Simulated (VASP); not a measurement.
# CoO: G0W0

CoO, P2/c (no. 13), 4 atoms in the cell. PBE, DFT+U, GW; PAW potentials Co_GW, O_GW (PBE set).

GW scheme: G0W0; Iterations: 1; Orbital cutoff (eV): 500; Response cutoff (eV): 130; Empty bands, in units of the plane waves under the response cutoff: 0.8; Frequency points: 48; Hubbard U: Co shell d, U 5.

## Input

INCAR.step1:
```
ALGO = All ; EDIFF = 1E-8
ENCUT = 500 ; GGA = PE
ISEARCH = 1 ; ISMEAR = 0
ISPIN = 2 ; KPAR = 2
LASPH = True ; LCHARG = False
LDAU = True ; LDAUJ = 0 0
LDAUL = 2 -1 ; LDAUTYPE = 2
LDAUU = 5 0 ; LMAXMIX = 4
LORBIT = 11 ; LREAL = False
LWAVE = True ; MAGMOM = 2 -2 0 0
NELM = 150 ; PREC = Accurate
SIGMA = 0.05
```

INCAR.step2, as INCAR.step1 but for:
```
- ALGO = All
- ISEARCH = 1
- NELM = 150
+ ALGO = Exact
+ ISTART = 1
+ LOPTICS = True
+ NBANDS = 120
+ NELM = 1
```

INCAR.step3, as INCAR.step2 but for:
```
- ALGO = Exact
- EDIFF = 1E-8
- LOPTICS = True
- LWAVE = True
- NELM = 1
+ ALGO = EVGW0
+ ENCUTGW = 130
+ LWAVE = False
+ NBANDSGW = 23
+ NELMGW = 1
+ NOMEGA = 48
+ PRECFOCK = Fast
```

KPOINTS:
```
k-points
0
Gamma
  3 2 2
```

POSCAR:
```
CoO
1.0
    3.0811340847      0.0000000000      0.0000000000
    0.0000000000      4.2013857869      0.0000000000
   -2.8777095433      0.0000000000      3.0785743829
Co O
2 2
Direct
    0.0000000000      0.2519510000      0.2500000000
    0.0000000000      0.7480490000      0.7500000000
    0.0000000000      0.2493930000      0.7500000000
    0.0000000000      0.7506070000      0.2500000000
```

Commands (each step's output is kept before the next begins):
```
cat potpaw_PBE.64/Co_GW/POTCAR potpaw_PBE.64/O_GW/POTCAR > POTCAR
cp INCAR.step1 INCAR
mpirun -np 4 vasp_std > vasp.out
cp INCAR.step2 INCAR
mpirun -np 4 vasp_std > vasp.out
cp INCAR.step3 INCAR
mpirun -np 4 vasp_std > vasp.out
```

## Result

- Quasiparticle gap on the mesh (eV): 3.69
- Gap of the starting point on the mesh (eV): 1.03
- Quasiparticle gap at the zone centre (eV): 5.25
- Starting gap at the zone centre (eV): 2.74
- Correction of the gap between the band edges on the mesh (eV): 2.65
- Shift of the valence top (eV): -0.58
- Shift of the conduction bottom (eV): 2.08
- Z of the valence top at the zone centre: 0.73
- Static dielectric constant, RPA: 6.7

Levels near the gap, spin 1:

| k point | band | start (eV) | quasiparticle (eV) |
|---|---|---|---|
| 0 0 0 | 12 | 1.65 | 0.83 |
| 0 0 0 | 13 | 2.31 | 1.84 |
| 0 0 0 | 14 | 2.46 | 2.00 |
| 0 0 0 | 15 | 2.50 | 2.06 |
| 0 0 0 | 16 | 5.24 | 7.58 |
| 0 0 0 | 17 | 5.76 | 7.31 |
| 0 0 0 | 18 | 6.34 | 8.22 |
| 0 0 0 | 19 | 7.79 | 10.55 |
| 0 0.5 0 | 12 | 2.24 | 1.57 |
| 0 0.5 0 | 13 | 2.52 | 1.92 |
| 0 0.5 0 | 14 | 2.67 | 2.07 |
| 0 0.5 0 | 15 | 2.81 | 2.22 |
| 0 0.5 0 | 16 | 5.24 | 7.61 |
| 0 0.5 0 | 17 | 6.04 | 8.63 |
| 0 0.5 0 | 18 | 7.56 | 9.70 |
| 0 0.5 0 | 19 | 9.60 | 10.62 |
| 0 0.5 0.5 | 12 | 1.70 | 1.21 |
| 0 0.5 0.5 | 13 | 2.30 | 1.58 |
| 0 0.5 0.5 | 14 | 3.71 | 3.16 |
| 0 0.5 0.5 | 15 | 4.20 | 3.63 |
| 0 0.5 0.5 | 16 | 6.81 | 9.42 |
| 0 0.5 0.5 | 17 | 7.95 | 10.32 |
| 0 0.5 0.5 | 18 | 9.56 | 12.13 |
| 0 0.5 0.5 | 19 | 9.83 | 10.32 |

Levels near the gap, spin 2:

| k point | band | start (eV) | quasiparticle (eV) |
|---|---|---|---|
| 0 0 0 | 12 | 1.65 | 0.83 |
| 0 0 0 | 13 | 2.31 | 1.84 |
| 0 0 0 | 14 | 2.46 | 2.00 |
| 0 0 0 | 15 | 2.50 | 2.06 |
| 0 0 0 | 16 | 5.24 | 7.58 |
| 0 0 0 | 17 | 5.76 | 7.31 |
| 0 0 0 | 18 | 6.34 | 8.22 |
| 0 0 0 | 19 | 7.79 | 10.55 |
| 0 0.5 0 | 12 | 2.24 | 1.57 |
| 0 0.5 0 | 13 | 2.52 | 1.92 |
| 0 0.5 0 | 14 | 2.67 | 2.07 |
| 0 0.5 0 | 15 | 2.81 | 2.22 |
| 0 0.5 0 | 16 | 5.24 | 7.61 |
| 0 0.5 0 | 17 | 6.04 | 8.63 |
| 0 0.5 0 | 18 | 7.56 | 9.70 |
| 0 0.5 0 | 19 | 9.60 | 10.62 |
| 0 0.5 0.5 | 12 | 1.70 | 1.21 |
| 0 0.5 0.5 | 13 | 2.30 | 1.58 |
| 0 0.5 0.5 | 14 | 3.71 | 3.16 |
| 0 0.5 0.5 | 15 | 4.20 | 3.63 |
| 0 0.5 0.5 | 16 | 6.81 | 9.42 |
| 0 0.5 0.5 | 17 | 7.95 | 10.32 |
| 0 0.5 0.5 | 18 | 9.56 | 12.13 |
| 0 0.5 0.5 | 19 | 9.83 | 10.32 |

Limits: band edges that lie off the 3 × 2 × 2 mesh are missed.

VASP 6.6.1 took 95 s on 4 cores (Intel Xeon 6975P-C (Granite Rapids)), a shared host.
